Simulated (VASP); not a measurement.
# CuI (P4/nmm) in VASP: notebook

The runs below take CuI through single point, relaxation of the atoms, with LDA.

All numbers are computed with VASP 6.6.1; they aren't measurements. Logs are shortened: lines on timing, memory, paths and dates and some standing lists are left out, and cuts for length are marked.

## (1) The cell of the first run

The structure is tetragonal, space group P4/nmm (No. 129). The conventional cell has a = 3.957 Å, b = 3.957 Å, c = 6.150 Å, α = 90.00°, β = 90.00°, γ = 90.00°. Cu (site symmetry -4m2) has 4 I at 2.59 Å and 4 Cu at 2.80 Å within 3.4 Å. I (site symmetry 4mm) has 4 Cu at 2.59 Å within 3.4 Å.

## (2) Single point, LDA (strain zz of -0.005, then relaxed in part)

The input, INCAR:

```
PREC = Accurate
ENCUT = 520
EDIFF = 1E-6
ISMEAR = 0
SIGMA = 0.01
LREAL = False
LASPH = True
NELM = 80
ALGO = Normal
ISIF = 2
LWAVE = False
LCHARG = False
GGA = CA
NBANDS = 26
```

The input, KPOINTS:

```
Automatic mesh
0
Gamma
  6 6 4
```

The input, POSCAR:

```
CuI
1.0
    3.9570956682      0.0000000000      0.0000000000
    0.0000000000      3.9570956682      0.0000000000
    0.0000000000      0.0000000000      6.1502626573
Cu I
2 2
Direct
    0.5000000000      0.5000000000      0.0000000000
    0.0000000000      0.0000000000      0.0000000000
    0.5000000000      0.0000000000      0.2721834727
    0.0000000000      0.5000000000      0.7278165273
```

Potentials or basis: VASP PAW LDA potentials, release 64 (Cu, I).

On the command line:

```
$ cat potpaw_LDA.64/Cu/POTCAR potpaw_LDA.64/I/POTCAR > POTCAR
$ mpirun -np 1 vasp_std > vasp.out
```

OUTCAR:

```text
PREC = Accurate
   ENCUT = 520
   EDIFF = 1E-6
   ISMEAR = 0
   LREAL = False
   LASPH = True
   NELM = 80
   ISIF = 2
   GGA = CA

 ion  position               nearest neighbor table
   1  0.500  0.500  0.000-   3 2.59   4 2.59   3 2.59   4 2.59
   2  0.000  0.000  0.000-   3 2.59   4 2.59   4 2.59   3 2.59
   3  0.500  0.000  0.272-   1 2.59   2 2.59   1 2.59   2 2.59
   4  0.000  0.500  0.728-   1 2.59   2 2.59   2 2.59   1 2.59

  LATTYP: Found a simple tetragonal cell.
 ALAT       =     3.9570956682
 C/A-ratio  =     1.5542365343

  Lattice vectors:

 A1 = (   3.9570956682,   0.0000000000,   0.0000000000)
 A2 = (   0.0000000000,   3.9570956682,   0.0000000000)
 A3 = (   0.0000000000,   0.0000000000,   6.1502626573)

Analysis of symmetry for initial positions (statically):
=====================================================================
 Subroutine PRICEL returns:
 Original cell was already a primitive cell.

 Routine SETGRP: Setting up the symmetry group for a
 simple tetragonal supercell.

 Subroutine GETGRP returns: Found 16 space group operations
 (whereof  8 operations were pure point group operations)
 out of a pool of 16 trial point group operations.

The static configuration has the point symmetry D_2d.
 The point group associated with its full space group is D_4h.

Analysis of symmetry for dynamics (positions and initial velocities):
=====================================================================
 Subroutine PRICEL returns:
 Original cell was already a primitive cell.

 Routine SETGRP: Setting up the symmetry group for a
 simple tetragonal supercell.

 Subroutine GETGRP returns: Found 16 space group operations
 (whereof  8 operations were pure point group operations)
 out of a pool of 16 trial point group operations.

The dynamic configuration has the point symmetry D_2d.
 The point group associated with its full space group is D_4h.

 Subroutine INISYM returns: Found 16 space group operations
 (whereof  8 operations are pure point group operations),
 and found     1 'primitive' translations

----------------------------------------------------------------------------------------

                                     Primitive cell

  volume of cell :      96.3045

  direct lattice vectors                    reciprocal lattice vectors
     3.957095668  0.000000000  0.000000000     0.252710595  0.000000000  0.000000000
     0.000000000  3.957095668  0.000000000     0.000000000  0.252710595  0.000000000
     0.000000000  0.000000000  6.150262657     0.000000000  0.000000000  0.162594682

  length of vectors
     3.957095668  3.957095668  6.150262657     0.252710595  0.252710595  0.162594682

  position of ions in fractional coordinates (direct lattice)
     0.500000000  0.500000000  0.000000000
     0.000000000  0.000000000  0.000000000
     0.500000000  0.000000000  0.272183473
     0.000000000  0.500000000  0.727816527

  ion indices of the primitive-cell ions
   primitive index   ion index
                 1           1
                 2           2
                 3           3
                 4           4

----------------------------------------------------------------------------------------

 KPOINTS: Automatic mesh

Automatic generation of k-mesh.
 Grid dimensions read from file:
 generate k-points for:    6    6    4

 Generating k-lattice:

  Cartesian coordinates                     Fractional coordinates (reciprocal lattice)
     0.042118432  0.000000000  0.000000000     0.166666667  0.000000000  0.000000000
     0.000000000  0.042118432  0.000000000     0.000000000  0.166666667  0.000000000
     0.000000000  0.000000000  0.040648670     0.000000000  0.000000000  0.250000000

  Length of vectors
     0.042118432  0.042118432  0.040648670

  Shift w.r.t. Gamma in fractional coordinates (k-lattice)
     0.000000000  0.000000000  0.000000000

 Subroutine IBZKPT returns following result:
 ===========================================

 Found     30 irreducible k-points:

 Following reciprocal coordinates:
            Coordinates               Weight
  0.000000  0.000000  0.000000      1.000000
  0.166667  0.000000  0.000000      4.000000
  0.333333  0.000000  0.000000      4.000000
  0.500000  0.000000  0.000000      2.000000
  0.166667  0.166667  0.000000      4.000000
  0.333333  0.166667  0.000000      8.000000
[... 16 lines left out ...]
  0.333333  0.000000  0.500000      4.000000
  0.500000  0.000000  0.500000      2.000000
 [... further k-points ...]
   k-points           NKPTS =     30   k-points in BZ     NKDIM =     30   number of bands    NBANDS=     26
   number of dos      NEDOS =    301   number of ions     NIONS =      4
   total plane-waves  NPLWV =  43200
   dimension x,y,z NGX =    30 NGY =   30 NGZ =   48
   dimension x,y,z NGXF=    60 NGYF=   60 NGZF=   96
   ions per type =               2   2
   NGX,Y,Z   is equivalent  to a cutoff of  12.60, 12.60, 12.97 a.u.
   NGXF,Y,Z  is equivalent  to a cutoff of  25.21, 25.21, 25.95 a.u.
 SYSTEM =  unknown system
   PREC   = accura    normal or accurate (medium, high low for compatibility)
   ISTART =      0    job   : 0-new  1-cont  2-samecut
   ICHARG =      2    charge: 1-file 2-atom 10-const
   ISPIN  =      1    spin polarized calculation?
   LNONCOLLINEAR =      F non collinear calculations
   LSORBIT =      F    spin-orbit coupling
   LASPH  =      T    aspherical Exc in radial PAW
   ENCUT  =  520.0 eV  38.22 Ry    6.18 a.u.   7.36  7.36 11.44*2*pi/ulx,y,z
   NELM   =     80;   NELMIN=  2; NELMDL= -5     # of ELM steps
   EDIFF  = 0.1E-05   stopping-criterion for ELM
   LREAL  =      F    real-space projection
[... 7 lines left out ...]
   TEBEG  =    0.0;   TEEND  =   0.0 temperature during run
   PSTRESS=    0.0 pullay stress
   NELECT =      36.0000    total number of electrons
   NUPDOWN=      -1.0000    fix difference up-down
   EMIN   =  10.00;   EMAX   =-10.00  energy-range for DOS
   EFERMI =   0.00;   METHOD = LEGACY
   ISMEAR =     0;   SIGMA  =   0.01  broadening in eV -4-tet -1-fermi 0-gaus
   EFERMI_NEDOS =   21; number of points for ismear=-14 and -15
   IALGO  =     38    algorithm
   IMIX   =      4    mixing-type and parameters
     AMIX     =   0.40;   BMIX     =  1.00
     AMIX_MAG =   1.60;   BMIX_MAG =  1.00
  volume/ion in A,a.u.               =      24.08       162.47
  Fermi-wavevector in a.u.,A,eV,Ry     =   1.179307  2.228566 18.922495  1.390764
  Thomas-Fermi vector in A             =   2.315620
   LORBIT       =      0    0 simple, 1 ext, 2 COOP (PROOUT), +10 PAW based schemes
   GGA     = CA    functional components
   LHFCALC =     F    Hartree Fock is set to
   AEXX    =    0.0000 exact exchange contribution
   IVDW    =     0    specifies the selected vdW correction
   LEPSILON=     F    determine dielectric tensor
   LRPA    =     F    only Hartree local field effects (RPA)
 non-spin polarized calculation
 Gauss-broadening in eV      SIGMA  =   0.01
  energy-cutoff  :      520.00
  volume of cell :       96.30
 maximum number of plane-waves:      2619
 NGX is ok and might be reduce to    30
   NGX = 15   NGY = 15   NGZ = 23

 number of electron      36.0000027 magnetization

 Free energy of the ion-electron system (eV)
  ---------------------------------------------------
  ext. energy  EPLUGINS =         0.00000000
  ---------------------------------------------------
  free energy    TOTEN  =       -13.94237516 eV

  energy without entropy =      -13.94237516  energy(sigma->0) =      -13.94237516

 E-fermi :   5.7587     XC(G=0): -10.0018

 val. band max:        5.7026290054   @ k =   0.0000   0.0000   0.0000
 cond. band min:       7.2246322834   @ k =   0.0000   0.0000   0.0000
 fundamental gap:      1.5220032780
 Fermi energy:         5.7587411215

 k-point     1 :       0.0000    0.0000    0.0000
  band No.  band energies     occupation
      1      -8.8135      2.00000
      2      -7.8325      2.00000
      3      -0.8148      2.00000
      4       1.5133      2.00000
      5       1.6877      2.00000
      6       1.6877      2.00000
[... 18 lines left out ...]
     25      14.1041      0.00000
     26      14.4735      0.00000

 k-point     2 :       0.1667    0.0000    0.0000
  band No.  band energies     occupation
      1      -8.6835      2.00000
      2      -7.8090      2.00000
      3      -0.5973      2.00000
      4       1.3505      2.00000
      5       1.4095      2.00000
      6       1.5912      2.00000
[... 18 lines left out ...]
     25      14.4236      0.00000
     26      14.5825      0.00000

 k-point     3 :       0.3333    0.0000    0.0000
  band No.  band energies     occupation
      1      -8.3533      2.00000
      2      -7.8153      2.00000
      3      -0.0137      2.00000
      4       0.4414      2.00000
      5       0.6333      2.00000
      6       1.4677      2.00000
[... 18 lines left out ...]
     25      12.8771      0.00000
     26      13.1906      0.00000

 k-point     4 :       0.5000    0.0000    0.0000
  band No.  band energies     occupation
      1      -7.9989      2.00000
      2      -7.9989      2.00000
      3       0.0882      2.00000
      4       0.0882      2.00000
      5       0.9014      2.00000
      6       0.9014      2.00000
[... 18 lines left out ...]
     25      12.3650      0.00000
     26      12.3650      0.00000

 k-point     5 :       0.1667    0.1667    0.0000
  band No.  band energies     occupation
      1      -8.5582      2.00000
      2      -7.7786      2.00000
      3      -0.3881      2.00000
      4       1.1155      2.00000
      5       1.2151      2.00000
      6       1.5677      2.00000
[... 18 lines left out ...]
     25      12.5668      0.00000
     26      13.8247      0.00000

 k-point     6 :       0.3333    0.1667    0.0000
  band No.  band energies     occupation
      1      -8.2434      2.00000
      2      -7.7635      2.00000
      3       0.1272      2.00000
      4       0.3865      2.00000
      5       0.5664      2.00000
      6       1.5439      2.00000
[... 427 lines left out ...]
 k-point    21 :       0.0000    0.0000    0.5000
  band No.  band energies     occupation
      1      -8.4491      2.00000
      2      -8.2934      2.00000
      3       0.2111      2.00000
      4       0.5339      2.00000
      5       1.5123      2.00000
      6       1.5123      2.00000
[... 18 lines left out ...]
     25      11.5044      0.00000
     26      13.9861      0.00000

 k-point    22 :       0.1667    0.0000    0.5000
  band No.  band energies     occupation
      1      -8.3502      2.00000
      2      -8.2145      2.00000
      3       0.0954      2.00000
      4       0.4544      2.00000
      5       1.4056      2.00000
      6       1.5713      2.00000
[... 18 lines left out ...]
     25      11.4795      0.00000
     26      13.7135      0.00000

 k-point    23 :       0.3333    0.0000    0.5000
  band No.  band energies     occupation
      1      -8.1300      2.00000
      2      -8.0505      2.00000
      3      -0.3529      2.00000
      4      -0.0928      2.00000
      5       1.4990      2.00000
      6       1.6473      2.00000
[... 18 lines left out ...]
     25      13.0551      0.00000
     26      13.8377      0.00000

 k-point    24 :       0.5000    0.0000    0.5000
  band No.  band energies     occupation
      1      -7.9857      2.00000
      2      -7.9857      2.00000
      3      -0.5585      2.00000
      4      -0.5585      2.00000
      5       1.6706      2.00000
      6       1.6706      2.00000
[... 18 lines left out ...]
     25      13.5393      0.00000
     26      13.5393      0.00000

 [... further k-points ...]
[... 5 lines left out ...]
  --------------------------------------------------------------------------------------
  -------------------------------------------------------------------------------------
  Total        0.2379192      0.2379192      0.2147287      0.0000000      0.0000000     -0.0000000
  in kB        3.9581593      3.9581593      3.5723498      0.0000000      0.0000000     -0.0000000
  external PRESSURE =       3.8295561 kB  Pullay stress =       0.0000000 kB

 VOLUME and BASIS-vectors are now :
 -----------------------------------------------------------------------------
  energy-cutoff  :      520.00
  volume of cell :       96.30
      direct lattice vectors                 reciprocal lattice vectors
     3.957095668  0.000000000  0.000000000     0.252710595  0.000000000  0.000000000
     0.000000000  3.957095668  0.000000000     0.000000000  0.252710595  0.000000000
     0.000000000  0.000000000  6.150262657     0.000000000  0.000000000  0.162594682

 POSITION                                       TOTAL-FORCE (eV/Angst)
 -----------------------------------------------------------------------------------
      1.97855      1.97855      0.00000         0.000000     -0.000000     -0.000000
      0.00000      0.00000      0.00000        -0.000000      0.000000     -0.000000
      1.97855      0.00000      1.67400        -0.000000      0.000000      0.018325
      0.00000      1.97855      4.47626         0.000000     -0.000000     -0.018325
 -----------------------------------------------------------------------------------
    total drift:                                0.000000      0.000000      0.000000

  FREE ENERGIE OF THE ION-ELECTRON SYSTEM (eV)
  ---------------------------------------------------
  free  energy   TOTEN  =       -13.9423751557 eV

  energy  without entropy=      -13.9423751557  energy(sigma->0) =      -13.94237516
```

Run time: 78 s. Hardware: 1 thread of Intel Xeon Platinum 8259CL at 2.50GHz (Skylake/Cascade Lake), shared host; peak memory 0.2 GiB.

Results:

| Property | Result |
| --- | --- |
| Free energy | -13.9424 eV |
| Pressure | 0.4 GPa |
| Largest force | 0.018 eV/Å |
| Band gap on the k mesh | 1.52 eV |

Forces in eV/Å, atoms in the order of the input:
```
Cu   0.000  0.000  0.000
Cu   0.000  0.000  0.000
I    0.000  0.000  0.018
I    0.000  0.000 -0.018
```

Levels at points of the mesh, in eV from the valence-band top:
```tsv
k point	band 16	band 17	band 18	band 19	band 20	band 21
(0.00, 0.00, 0.00)	-1.07	0.00	0.00	1.52	2.97	3.22
(0.50, 0.00, 0.00)	-1.54	-0.65	-0.65	3.88	3.88	4.68
(0.50, 0.50, 0.00)	-2.12	-1.46	-1.46	2.25	2.25	2.37
(0.00, 0.00, 0.50)	-1.53	-0.56	-0.56	3.33	3.49	3.60
(0.50, 0.00, 0.50)	-0.94	-0.60	-0.60	2.04	2.04	5.11
(0.50, 0.50, 0.50)	-2.13	-1.31	-1.31	4.10	4.10	4.33
```

Caveat: the cell differs from its parent crystal (strain zz of -0.005, then relaxed in part); spin-orbit coupling is left out, which moves the levels of the heavy elements.

## (3) Single point, LDA

This run uses another cell than the first one, of 24.20 Å³/atom.

The input, INCAR:

```
SYSTEM = CuI
ALGO = Normal ; EDIFF = 1E-6
ENCUT = 520 ; GGA = CA
ISIF = 2 ; ISMEAR = 0
LASPH = .True. ; LCHARG = .False.
LREAL = .False. ; LWAVE = .False.
NBANDS = 26 ; NELM = 100
PREC = Accurate ; SIGMA = 0.01
```

The input, KPOINTS:

```
k-points
0
Gamma
  8 8 6
  0 0 0
```

The input, POSCAR:

```
CuI
1.0
    3.9570956682      0.0000000000      0.0000000000
    0.0000000000      3.9570956682      0.0000000000
    0.0000000000      0.0000000000      6.1811684998
Cu I
2 2
Direct
    0.5000000000      0.5000000000      0.0000000000
    0.0000000000      0.0000000000      0.0000000000
    0.5000000000      0.0000000000      0.2710310547
    0.0000000000      0.5000000000      0.7289689453
```

Potentials or basis: VASP PAW LDA potentials, release 64 (Cu, I).

On the command line:

```
$ cat potpaw_LDA.64/Cu/POTCAR potpaw_LDA.64/I/POTCAR > POTCAR
$ mpirun -np 1 vasp_std > vasp.out
```

It took 2.2 min on 1 thread of Intel Xeon Platinum 8259CL at 2.50GHz (Skylake/Cascade Lake), shared host; peak memory 0.26 GiB.

Results (log left out):

```
Free energy            : -13.9460 eV
Pressure               : 0.3 GPa
Largest force          : 0.018 eV/Å
Band gap on the k mesh : 1.52 eV
```

Forces in eV/Å, atoms in the order of the input:
```
Cu   0.000  0.000  0.000
Cu   0.000  0.000  0.000
I    0.000  0.000  0.018
I    0.000  0.000 -0.018
```

Levels at points of the mesh, in eV from the valence-band top:
```
           k point  band 15  band 16  band 17  band 18  band 19  band 20  band 21  band 22
(0.00, 0.00, 0.00)    -1.52    -1.06     0.00     0.00     1.52     2.99     3.23     4.73
(0.50, 0.00, 0.00)    -1.53    -1.53    -0.63    -0.63     3.87     3.87     4.70     4.70
(0.50, 0.50, 0.00)    -2.11    -2.11    -1.44    -1.44     2.27     2.27     2.39     2.39
(0.00, 0.00, 0.50)    -1.61    -1.52    -0.54    -0.54     3.34     3.49     3.57     3.99
(0.50, 0.00, 0.50)    -0.94    -0.94    -0.59    -0.59     2.05     2.05     5.11     5.11
(0.50, 0.50, 0.50)    -2.12    -2.12    -1.29    -1.29     4.08     4.08     4.30     4.30
```

Caveat: spin-orbit coupling is left out, which moves the levels of the heavy elements. A k mesh can miss the band edges.

## (4) Relaxation of the atoms, LDA (strain zz of -0.005)

The input, INCAR:

```
SYSTEM = CuI
ALGO = Normal
EDIFF = 1E-6
EDIFFG = -0.002
ENCUT = 520
GGA = CA
IBRION = 2
ISIF = 2
ISMEAR = 0
LASPH = .True.
LCHARG = .False.
LREAL = .False.
LWAVE = .False.
NELM = 100
NSW = 50
PREC = Accurate
SIGMA = 0.01
```

The input, KPOINTS:

```
k-points
0
Gamma
  6 6 4
  0 0 0
```

Changes to POSCAR since step 3:

```diff
@@ -4,3 +4,3 @@
     0.0000000000      3.9570956682      0.0000000000
-    0.0000000000      0.0000000000      6.1811684998
+    0.0000000000      0.0000000000      6.1502626573
 Cu I
```

On the command line:

```
$ cat potpaw_LDA.64/Cu/POTCAR potpaw_LDA.64/I/POTCAR > POTCAR
$ mpirun -np 1 vasp_std > vasp.out
```

Run time: 100 s. Hardware: 1 thread of Intel Xeon Platinum 8259CL at 2.50GHz (Skylake/Cascade Lake), shared host; peak memory 0.2 GiB.

The run converged. Its results:

| Quantity | Value |
| --- | --- |
| Free energy | -13.9424 eV |
| Energy gained by relaxing | 0.2 meV/atom |
| Ionic steps | 3 |
| Pressure after relaxing | 0.2 GPa |
| Band gap on the k mesh | 1.52 eV |

Step by step:
| step | energy change (eV) | largest force (eV/Å) | pressure (GPa) |
| --- | --- | --- | --- |
| 1 | 0.0000 | 0.0835 | 0.63 |
| 2 | -0.0005 | 0.0469 | 0.38 |
| 3 | -0.0008 | 0.0004 | 0.21 |

Final structure:
```cif
data_structure
_symmetry_space_group_name_H-M 'P 1'
_symmetry_Int_Tables_number 1
_cell_length_a 3.9571
_cell_length_b 3.9571
_cell_length_c 6.1503
_cell_angle_alpha 90.000
_cell_angle_beta 90.000
_cell_angle_gamma 90.000
_cell_volume 96.30
loop_
_atom_site_label
_atom_site_type_symbol
_atom_site_fract_x
_atom_site_fract_y
_atom_site_fract_z
_atom_site_occupancy
Cu1 Cu 0.50000 0.50000 0.00000 1
Cu2 Cu 0.00000 0.00000 0.00000 1
I1 I 0.50000 0.00000 0.27252 1
I2 I 0.00000 0.50000 0.72748 1
```

Levels at points of the mesh, in eV from the valence-band top:
| k point | band 16 | band 17 | band 18 | band 19 | band 20 | band 21 |
| --- | --- | --- | --- | --- | --- | --- |
| (0.00, 0.00, 0.00) | -1.07 | 0.00 | 0.00 | 1.52 | 2.98 | 3.23 |
| (0.50, 0.00, 0.00) | -1.54 | -0.65 | -0.65 | 3.88 | 3.88 | 4.68 |
| (0.50, 0.50, 0.00) | -2.11 | -1.46 | -1.46 | 2.25 | 2.25 | 2.36 |
| (0.00, 0.00, 0.50) | -1.53 | -0.56 | -0.56 | 3.33 | 3.50 | 3.60 |
| (0.50, 0.00, 0.50) | -0.94 | -0.60 | -0.60 | 2.04 | 2.04 | 5.12 |
| (0.50, 0.50, 0.50) | -2.12 | -1.30 | -1.30 | 4.10 | 4.10 | 4.32 |

Caveat: the cell differs from its parent crystal (strain zz of -0.005); spin-orbit coupling is left out, which moves the levels of the heavy elements.

## (5) Overview

```tsv
task	cell	k mesh	gap on the mesh (eV)	pressure (GPa)	largest force (eV/Å)
single point	a = 3.957, b = 3.957, c = 6.150 Å, 4 atoms, atomic positions A	6 × 6 × 4	1.52	0.4	0.02
single point	a = 3.957, b = 3.957, c = 6.181 Å, 4 atoms, atomic positions B	8 × 8 × 6	1.52	0.3	0.02
relaxation of the atoms	atoms relaxed from a = 3.957, b = 3.957, c = 6.150 Å, 4 atoms, atomic positions B	6 × 6 × 4	1.52	0.2	-
```

Alike in all rows: level LDA; potentials or basis VASP PAW LDA potentials, release 64 (Cu, I); no spin polarisation; cutoff (eV) 520; smearing gaussian 0.01 eV.

Caveats: spin-orbit coupling is left out, which moves the levels of the heavy elements.

Total energies depend on the potentials used, so only differences within one code and one set of settings carry meaning.
